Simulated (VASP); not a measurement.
# Dy2B (P4/nmm) in VASP: a series of runs

Dy2B is run at these levels: PBE; tasks: relaxation of cell and atoms, single point.

Program: VASP 6.6.1. These are calculated values, not measurements. Logs are shortened: lines on timing, memory, paths and dates and some standing lists are left out, and cuts for length are marked.

### Step 1. The cell of the first run

It takes space group P4/nmm (No. 129, tetragonal). The conventional cell has a = 4.315 Å, b = 4.315 Å, c = 6.774 Å, α = 90.00°, β = 90.00°, γ = 90.00°. Within 3.5 Å of Dy (site symmetry 4mm) lie 5 B at 2.48 to 3.20 Å and 8 Dy at 3.40 to 3.41 Å. Dy (site symmetry -4m2) has 4 B at 2.72 Å and 8 Dy at 3.05 to 3.40 Å within 3.6 Å. Within 3.3 Å of B (site symmetry 4mm) lie 9 Dy at 2.48 to 3.20 Å.

The cell was built from a structure type or drawn by symmetry, and may not be a known phase.

### Step 2. Relaxation of cell and atoms, PBE

The input, INCAR:

```
PREC = Accurate ; ENCUT = 500
EDIFF = 1E-7 ; ISMEAR = 0
SIGMA = 0.1 ; LREAL = False
LASPH = True ; NELM = 200
ALGO = Normal ; ISIF = 3
LWAVE = False ; LCHARG = False
GGA = PE ; IBRION = 2
NSW = 100 ; EDIFFG = -0.01
GGA_COMPAT = False ; NELMIN = 4
LMAXMIX = 6
```

The input, KPOINTS:

```
regular mesh
0
Gamma
  10 10 6
```

The input, POSCAR:

```
Dy2B
1.0
    4.3149768094      0.0000000000      0.0000000000
    0.0000000000      4.3149768094      0.0000000000
    0.0000000000      0.0000000000      6.7742530607
Dy B
4 2
Direct
    0.0000000000      0.5000000000      0.3881297905
    0.5000000000      0.0000000000      0.6118702095
    0.0000000000      0.0000000000      0.0000000000
    0.5000000000      0.5000000000      0.0000000000
    0.0000000000      0.5000000000      0.7546551883
    0.5000000000      0.0000000000      0.2453448117
```

Potentials or basis: VASP PAW PBE potentials, release 64 (Dy_3, B), 4f in core.

Command:

```console
$ cat potpaw_PBE.64/Dy_3/POTCAR potpaw_PBE.64/B/POTCAR > POTCAR
$ mpirun -np 1 vasp_std > vasp.out
```

OUTCAR:

```text
PREC = Accurate
   ENCUT = 500
   EDIFF = 1E-7
   ISMEAR = 0
   LREAL = False
   LASPH = True
   NELM = 200
   ISIF = 3
   GGA = PE
   IBRION = 2
   NSW = 100
   EDIFFG = -0.01
   NELMIN = 4

 ion  position               nearest neighbor table
   1  0.000  0.500  0.388-   5 2.48   4 3.40   3 3.40   3 3.40   4 3.40   2 3.41   2 3.41   2 3.41
                             2 3.41
   2  0.500  0.000  0.612-   6 2.48   4 3.40   3 3.40   4 3.40   3 3.40   1 3.41   1 3.41   1 3.41
                             1 3.41
   3  0.000  0.000  0.000-   5 2.72   6 2.72   5 2.72   6 2.72   4 3.05   4 3.05   4 3.05   4 3.05
                             2 3.40   1 3.40   2 3.40   1 3.40
   4  0.500  0.500  0.000-   5 2.72   6 2.72   6 2.72   5 2.72   3 3.05   3 3.05   3 3.05   3 3.05
                             1 3.40   2 3.40   2 3.40   1 3.40
   5  0.000  0.500  0.755-   1 2.48   3 2.72   4 2.72   3 2.72   4 2.72
   6  0.500  0.000  0.245-   2 2.48   3 2.72   4 2.72   4 2.72   3 2.72

  LATTYP: Found a simple tetragonal cell.
 ALAT       =     4.3149768094
 C/A-ratio  =     1.5699396219

  Lattice vectors:

 A1 = (   4.3149768094,   0.0000000000,   0.0000000000)
 A2 = (   0.0000000000,   4.3149768094,   0.0000000000)
 A3 = (   0.0000000000,   0.0000000000,   6.7742530607)

Analysis of symmetry for initial positions (statically):
=====================================================================
 Subroutine PRICEL returns:
 Original cell was already a primitive cell.

 Routine SETGRP: Setting up the symmetry group for a
 simple tetragonal supercell.

 Subroutine GETGRP returns: Found 16 space group operations
 (whereof  8 operations were pure point group operations)
 out of a pool of 16 trial point group operations.

The static configuration has the point symmetry D_2d.
 The point group associated with its full space group is D_4h.

Analysis of symmetry for dynamics (positions and initial velocities):
=====================================================================
 Subroutine PRICEL returns:
 Original cell was already a primitive cell.

 Routine SETGRP: Setting up the symmetry group for a
 simple tetragonal supercell.

 Subroutine GETGRP returns: Found 16 space group operations
 (whereof  8 operations were pure point group operations)
 out of a pool of 16 trial point group operations.

The dynamic configuration has the point symmetry D_2d.
 The point group associated with its full space group is D_4h.

 Subroutine INISYM returns: Found 16 space group operations
 (whereof  8 operations are pure point group operations),
 and found     1 'primitive' translations

----------------------------------------------------------------------------------------

                                     Primitive cell

  volume of cell :     126.1300

  direct lattice vectors                    reciprocal lattice vectors
     4.314976809  0.000000000  0.000000000     0.231750956  0.000000000  0.000000000
     0.000000000  4.314976809  0.000000000     0.000000000  0.231750956  0.000000000
     0.000000000  0.000000000  6.774253061     0.000000000  0.000000000  0.147617751

  length of vectors
     4.314976809  4.314976809  6.774253061     0.231750956  0.231750956  0.147617751

  position of ions in fractional coordinates (direct lattice)
     0.000000000  0.500000000  0.388129791
     0.500000000  0.000000000  0.611870209
     0.000000000  0.000000000  0.000000000
     0.500000000  0.500000000  0.000000000
     0.000000000  0.500000000  0.754655188
     0.500000000  0.000000000  0.245344812

  ion indices of the primitive-cell ions
   primitive index   ion index
                 1           1
                 2           2
                 3           3
                 4           4
                 5           5
                 6           6

----------------------------------------------------------------------------------------

 KPOINTS: regular mesh

Automatic generation of k-mesh.
 Grid dimensions read from file:
 generate k-points for:   10   10    6

 Generating k-lattice:

  Cartesian coordinates                     Fractional coordinates (reciprocal lattice)
     0.023175096  0.000000000  0.000000000     0.100000000  0.000000000  0.000000000
     0.000000000  0.023175096  0.000000000     0.000000000  0.100000000  0.000000000
     0.000000000  0.000000000  0.024602958     0.000000000  0.000000000  0.166666667

  Length of vectors
     0.023175096  0.023175096  0.024602958

  Shift w.r.t. Gamma in fractional coordinates (k-lattice)
     0.000000000  0.000000000  0.000000000

 Subroutine IBZKPT returns following result:
 ===========================================

 Found     84 irreducible k-points:

 Following reciprocal coordinates:
            Coordinates               Weight
  0.000000  0.000000  0.000000      1.000000
  0.100000  0.000000  0.000000      4.000000
  0.200000  0.000000  0.000000      4.000000
  0.300000  0.000000  0.000000      4.000000
  0.400000  0.000000  0.000000      4.000000
  0.500000  0.000000  0.000000      2.000000
[... 16 lines left out ...]
  0.100000  0.000000  0.166667      8.000000
  0.200000  0.000000  0.166667      8.000000
 [... further k-points ...]
   k-points           NKPTS =     84   k-points in BZ     NKDIM =     84   number of bands    NBANDS=     25
   number of dos      NEDOS =    301   number of ions     NIONS =      6
   total plane-waves  NPLWV =  51200
   dimension x,y,z NGX =    32 NGY =   32 NGZ =   50
   dimension x,y,z NGXF=    64 NGYF=   64 NGZF=  100
   ions per type =               4   2
   NGX,Y,Z   is equivalent  to a cutoff of  12.33, 12.33, 12.27 a.u.
   NGXF,Y,Z  is equivalent  to a cutoff of  24.66, 24.66, 24.54 a.u.
 SYSTEM =  unknown system
   PREC   = accura    normal or accurate (medium, high low for compatibility)
   ISTART =      0    job   : 0-new  1-cont  2-samecut
   ICHARG =      2    charge: 1-file 2-atom 10-const
   ISPIN  =      1    spin polarized calculation?
   LNONCOLLINEAR =      F non collinear calculations
   LSORBIT =      F    spin-orbit coupling
   LASPH  =      T    aspherical Exc in radial PAW
   ENCUT  =  500.0 eV  36.75 Ry    6.06 a.u.   7.87  7.87 12.35*2*pi/ulx,y,z
   NELM   =    200;   NELMIN=  4; NELMDL= -5     # of ELM steps
   EDIFF  = 0.1E-06   stopping-criterion for ELM
   LREAL  =      F    real-space projection
   EDIFFG = -.1E-01   stopping-criterion for IOM
   NSW    =    100    number of steps for IOM
   IBRION =      2    ionic relax: 0-MD 1-quasi-New 2-CG
   NFREE  =      1    steps in history (QN), initial steepest desc. (CG)
   ISIF   =      3    stress and relaxation
   ISYM   =      2    0-nonsym 1-usesym 2-fastsym
   POTIM  = 0.5000    time-step for ionic-motion
   TEBEG  =    0.0;   TEEND  =   0.0 temperature during run
   PSTRESS=    0.0 pullay stress
   NELECT =      42.0000    total number of electrons
   NUPDOWN=      -1.0000    fix difference up-down
   EMIN   =  10.00;   EMAX   =-10.00  energy-range for DOS
   EFERMI =   0.00;   METHOD = LEGACY
   ISMEAR =     0;   SIGMA  =   0.10  broadening in eV -4-tet -1-fermi 0-gaus
   EFERMI_NEDOS =   21; number of points for ismear=-14 and -15
   IALGO  =     38    algorithm
   IMIX   =      4    mixing-type and parameters
     AMIX     =   0.40;   BMIX     =  1.00
     AMIX_MAG =   1.60;   BMIX_MAG =  1.00
  volume/ion in A,a.u.               =      21.02       141.86
  Fermi-wavevector in a.u.,A,eV,Ry     =   1.134711  2.144292 17.518431  1.287568
  Thomas-Fermi vector in A             =   2.271415
   LORBIT       =      0    0 simple, 1 ext, 2 COOP (PROOUT), +10 PAW based schemes
   GGA     = PE    functional components
   LHFCALC =     F    Hartree Fock is set to
   AEXX    =    0.0000 exact exchange contribution
   IVDW    =     0    specifies the selected vdW correction
   LEPSILON=     F    determine dielectric tensor
   LRPA    =     F    only Hartree local field effects (RPA)
 conjugate gradient relaxation of ions
 non-spin polarized calculation
 Gauss-broadening in eV      SIGMA  =   0.10
  energy-cutoff  :      500.00
  volume of cell :      126.13
 maximum number of plane-waves:      3224
 NGX is ok and might be reduce to    32
   NGX = 15   NGY = 15   NGZ = 25

--------------------------------------- Ionic step        1  -------------------------------------------

 number of electron      42.0000004 magnetization

 Free energy of the ion-electron system (eV)
  ---------------------------------------------------
  ext. energy  EPLUGINS =         0.00000000
  ---------------------------------------------------
  free energy    TOTEN  =       -30.79093511 eV

  energy without entropy =      -30.76410652  energy(sigma->0) =      -30.77752081

------------------------ aborting loop because EDIFF is reached ----------------------------------------

  FORCE on cell =-STRESS in cart. coord.  units (eV):
  Direction    XX          YY          ZZ          XY          YZ          ZX
  --------------------------------------------------------------------------------------
  -------------------------------------------------------------------------------------
  Total        0.1275618      0.1275618      0.3111953      0.0000000      0.0000000      0.0000000
  in kB        1.6203652      1.6203652      3.9529859      0.0000000      0.0000000      0.0000000
  external PRESSURE =       2.3979054 kB  Pullay stress =       0.0000000 kB
[... 105 lines left out ...]
  energy  without entropy=      -30.7644365350  energy(sigma->0) =      -30.77791656

--------------------------------------- Ionic step        4  -------------------------------------------

 number of electron      42.0000005 magnetization

 Free energy of the ion-electron system (eV)
  ---------------------------------------------------
  ext. energy  EPLUGINS =         0.00000000
  ---------------------------------------------------
  free energy    TOTEN  =       -30.79141687 eV

  energy without entropy =      -30.76443749  energy(sigma->0) =      -30.77792718

 E-fermi :   4.0146     XC(G=0): -10.5523

 val. band max:        4.0063695809   @ k =   0.4000   0.4000   0.0000
 cond. band min:       4.0213796491   @ k =   0.3000   0.3000   0.3333
 fundamental gap:      0.0150100682
 Fermi energy:         4.0146003354

 k-point     1 :       0.0000    0.0000    0.0000
  band No.  band energies     occupation
      1     -19.6182      2.00000
      2     -19.6182      2.00000
      3     -19.5230      2.00000
      4     -19.4326      2.00000
      5     -19.3720      2.00000
      6     -19.3720      2.00000
[... 661 lines left out ...]
     24       5.1677      0.00000
     25       5.4098      0.00000

 [... further k-points ...]

------------------------ aborting loop because EDIFF is reached ----------------------------------------

  FORCE on cell =-STRESS in cart. coord.  units (eV):
  Direction    XX          YY          ZZ          XY          YZ          ZX
  --------------------------------------------------------------------------------------
  -------------------------------------------------------------------------------------
  Total       -0.0026316     -0.0026316     -0.0028640      0.0000000      0.0000000      0.0000000
  in kB       -0.0333169     -0.0333169     -0.0362590      0.0000000      0.0000000      0.0000000
  external PRESSURE =      -0.0342976 kB  Pullay stress =       0.0000000 kB
[... 21 lines left out ...]
  FREE ENERGIE OF THE ION-ELECTRON SYSTEM (eV)
  ---------------------------------------------------
  free  energy   TOTEN  =       -30.7914168735 eV

  energy  without entropy=      -30.7644374875  energy(sigma->0) =      -30.77792718

 reached required accuracy - stopping structural energy minimisation
```

Run time: 4.9 min. Hardware: 1 thread of Intel Xeon 6975P-C (Granite Rapids), shared host; peak memory 0.38 GiB.

Results:

```
Free energy                           : -30.7914 eV
Relaxed volume                        : 21.09 Å³/atom
Relaxed cell                          : a = 4.318 Å, b = 4.318 Å, c = 6.788 Å, α = 90.00°, β = 90.00°, γ = 90.00°
Space group after relaxing (to 0.1 Å) : P4/nmm (No. 129)
Energy gained by relaxing             : 0.1 meV/atom
Ionic steps                           : 4
Pressure after relaxing               : 0.0 GPa
Largest force after relaxing          : 0.007 eV/Å
Band gap on the k mesh                : zero (bands 21 and 22 overlap by 0.94 eV)
```

Forces on the atoms (eV/Å):
```
Dy   0.000  0.000  0.003
Dy   0.000  0.000 -0.003
Dy   0.000  0.000  0.000
Dy   0.000  0.000  0.000
B    0.000  0.000  0.007
B    0.000  0.000 -0.007
```

The path:
| step | energy change (eV) | largest force (eV/Å) | pressure (GPa) | volume (Å³) |
| --- | --- | --- | --- | --- |
| 1 | 0.0000 | 0.0335 | 0.24 | 126.13 |
| 2 | -0.0004 | 0.0095 | -0.09 | 126.71 |
| 3 | -0.0005 | 0.0145 | -0.02 | 126.58 |
| 4 | -0.0005 | 0.0068 | 0.00 | 126.55 |

Final structure:
```
Dy B
1.0
     4.31771    0.00000    0.00000
     0.00000    4.31771    0.00000
     0.00000    0.00000    6.78822
Dy B
4 2
Direct
  0.00000 0.50000 0.38803
  0.50000 0.00000 0.61197
  0.00000 0.00000 0.00000
  0.50000 0.50000 0.00000
  0.00000 0.50000 0.75495
  0.50000 0.00000 0.24505
```

Caveat: spin-orbit coupling is left out, which moves the levels of the heavy elements; the 4f electrons are frozen in the core, so they carry no moment and show no levels.

### Step 3. Single point, PBE

This run uses another cell than the first one, of 18.26 Å³/atom.

The input, INCAR:

```
SYSTEM = Dy2B
PREC = Accurate
ENCUT = 500
EDIFF = 1E-6
ISMEAR = 0
SIGMA = 0.1
LREAL = .False.
LASPH = .True.
NELM = 200
ALGO = Normal
ISIF = 2
LWAVE = .False.
LCHARG = .True.
GGA = PE
LELF = .True.
LVHAR = .True.
NBANDS = 30
GGA_COMPAT = .False.
LMAXMIX = 6
```

The input, KPOINTS:

```
regular mesh
0
Gamma
  4 4 2
  0 0 0
```

The input, POSCAR:

```
Dy2B
1.0
    3.7987205300      0.0000000000      0.0000000000
    0.0000000000      3.7987205300      0.0000000000
    0.0000000000      0.0000000000      7.5941009300
Dy B
4 2
Direct
    0.0000000000      0.5000000000      0.3727150000
    0.5000000000      0.0000000000      0.6272850000
    0.0000000000      0.0000000000      0.0000000000
    0.5000000000      0.5000000000      0.0000000000
    0.0000000000      0.5000000000      0.7290390100
    0.5000000000      0.0000000000      0.2709609900
```

Potentials or basis: VASP PAW PBE potentials, release 64 (Dy_3, B), 4f in core.

Command:

```console
$ cat potpaw_PBE.64/Dy_3/POTCAR potpaw_PBE.64/B/POTCAR > POTCAR
$ mpirun -np 1 vasp_std > vasp.out
```

OUTCAR:

```text
SYSTEM = Dy2B
   PREC = Accurate
   ENCUT = 500
   EDIFF = 1E-6
   ISMEAR = 0
   LREAL = .False.
   LASPH = .True.
   NELM = 200
   ISIF = 2
   GGA = PE

 ion  position               nearest neighbor table
   1  0.000  0.500  0.373-   5 2.71   6 2.80   6 2.80   6 2.80   6 2.80   2 3.31   2 3.31   2 3.31
                             2 3.31   4 3.41   3 3.41   4 3.41   3 3.41
   2  0.500  0.000  0.627-   6 2.71   5 2.80   5 2.80   5 2.80   5 2.80   1 3.31   1 3.31   1 3.31
                             1 3.31   3 3.41   4 3.41   4 3.41   3 3.41
   3  0.000  0.000  0.000-   4 2.69   4 2.69   4 2.69   4 2.69   5 2.80   6 2.80   6 2.80   5 2.80
                             2 3.41   1 3.41   2 3.41   1 3.41
[... 598 lines left out ...]
  Total       11.5013893     11.5013893     -0.1153714      0.0000000      0.0000000      0.0000000
  in kB      168.1550191    168.1550191     -1.6867771      0.0000000      0.0000000      0.0000000
  external PRESSURE =     111.5410870 kB  Pullay stress =       0.0000000 kB

 VOLUME and BASIS-vectors are now :
 -----------------------------------------------------------------------------
  energy-cutoff  :      500.00
  volume of cell :      109.58
      direct lattice vectors                 reciprocal lattice vectors
     3.798720530  0.000000000  0.000000000     0.263246531  0.000000000  0.000000000
     0.000000000  3.798720530  0.000000000     0.000000000  0.263246531  0.000000000
     0.000000000  0.000000000  7.594100930     0.000000000  0.000000000  0.131681157

 POSITION                                       TOTAL-FORCE (eV/Angst)
 -----------------------------------------------------------------------------------
      0.00000      1.89936      2.83044         0.000000      0.000000     -0.070612
      1.89936      0.00000      4.76367        -0.000000      0.000000      0.070612
      0.00000      0.00000      0.00000         0.000000     -0.000000      0.000000
      1.89936      1.89936      0.00000        -0.000000      0.000000      0.000000
      0.00000      1.89936      5.53640         0.000000      0.000000      0.196538
      1.89936      0.00000      2.05771         0.000000      0.000000     -0.196538
 -----------------------------------------------------------------------------------
    total drift:                                0.000000      0.000000      0.000000

  FREE ENERGIE OF THE ION-ELECTRON SYSTEM (eV)
  ---------------------------------------------------
  free  energy   TOTEN  =       -29.2760214762 eV

  energy  without entropy=      -29.2442353955  energy(sigma->0) =      -29.26012844
```

OSZICAR:

```text
N       E                     dE             d eps       ncg     rms          rms(c)
DAV:   1     0.231800369306E+03    0.23180E+03   -0.18589E+04   736   0.128E+03
DAV:   2    -0.987676746668E+01   -0.24168E+03   -0.23545E+03   720   0.428E+02
DAV:   3    -0.303464172875E+02   -0.20470E+02   -0.19259E+02  1024   0.712E+01
DAV:   4    -0.312464601791E+02   -0.90004E+00   -0.89322E+00   960   0.146E+01
DAV:   5    -0.312628071372E+02   -0.16347E-01   -0.16326E-01   984   0.209E+00    0.484E+01
DAV:   6    -0.292567534774E+02    0.20061E+01   -0.12003E+01   962   0.109E+01    0.317E+01
DAV:   7    -0.297540969029E+02   -0.49734E+00   -0.61647E+00   988   0.103E+01    0.119E+01
DAV:   8    -0.294577469498E+02    0.29635E+00   -0.74872E+00   978   0.912E+00    0.532E+00
DAV:   9    -0.292939874110E+02    0.16376E+00   -0.57303E-01   942   0.366E+00    0.199E+00
DAV:  10    -0.292882165721E+02    0.57708E-02   -0.42253E-02   912   0.105E+00    0.156E+00
DAV:  11    -0.292786715779E+02    0.95450E-02   -0.15006E-02   990   0.524E-01    0.846E-01
DAV:  12    -0.292762843478E+02    0.23872E-02   -0.17696E-02  1048   0.562E-01    0.291E-01
DAV:  13    -0.292760530445E+02    0.23130E-03   -0.25732E-03   916   0.259E-01    0.132E-01
DAV:  14    -0.292760229868E+02    0.30058E-04   -0.25202E-04   986   0.908E-02    0.431E-02
DAV:  15    -0.292760223126E+02    0.67426E-06   -0.32409E-05   912   0.290E-02    0.201E-02
DAV:  16    -0.292760214762E+02    0.83634E-06   -0.55523E-06   770   0.105E-02
   1 F= -.29276021E+02 E0= -.29260128E+02  d E =-.317861E-01
```

Wall time 32 s (1 thread of Intel Xeon Platinum 8559C (Emerald Rapids), shared host); peak memory 0.2 GiB.

What came out:

```yaml
Free_energy: -29.2760 eV
Pressure: 11.2 GPa
Largest_force: 0.197 eV/Å
Band_gap_on_the_k_mesh: zero (bands 21 and 22 overlap by 0.49 eV)
```

Forces in eV/Å, atoms in the order of the input:
```
Dy   0.000  0.000 -0.071
Dy   0.000  0.000  0.071
Dy   0.000  0.000  0.000
Dy   0.000  0.000  0.000
B    0.000  0.000  0.197
B    0.000  0.000 -0.197
```

Levels at points of the mesh, in eV from the Fermi level:
| k point | band 17 | band 18 | band 19 | band 20 | band 21 | band 22 | band 23 | band 24 |
| --- | --- | --- | --- | --- | --- | --- | --- | --- |
| (0.00, 0.00, 0.00) | -1.32 | -1.23 | -1.23 | -0.89 | -0.83 | -0.20 | 1.42 | 1.42 |
| (0.50, 0.00, 0.00) | -0.96 | -0.96 | -0.83 | -0.83 | -0.21 | -0.21 | 0.89 | 0.89 |
| (0.50, 0.50, 0.00) | -2.03 | -2.03 | -0.81 | -0.81 | 0.24 | 0.24 | 0.47 | 0.47 |
| (0.00, 0.00, 0.50) | -1.31 | -1.05 | -1.05 | -0.66 | -0.24 | -0.05 | 0.79 | 0.79 |
| (0.50, 0.00, 0.50) | -1.09 | -1.09 | -0.65 | -0.65 | 0.00 | 0.00 | 1.83 | 1.83 |
| (0.50, 0.50, 0.50) | -1.60 | -1.60 | -0.33 | -0.33 | 0.25 | 0.25 | 0.27 | 0.27 |

Caveat: the k points lie up to 0.41 Å⁻¹ apart; spin-orbit coupling is left out, which moves the levels of the heavy elements; the 4f electrons are frozen in the core, so they carry no moment and show no levels.

[end of part 1 of 2]
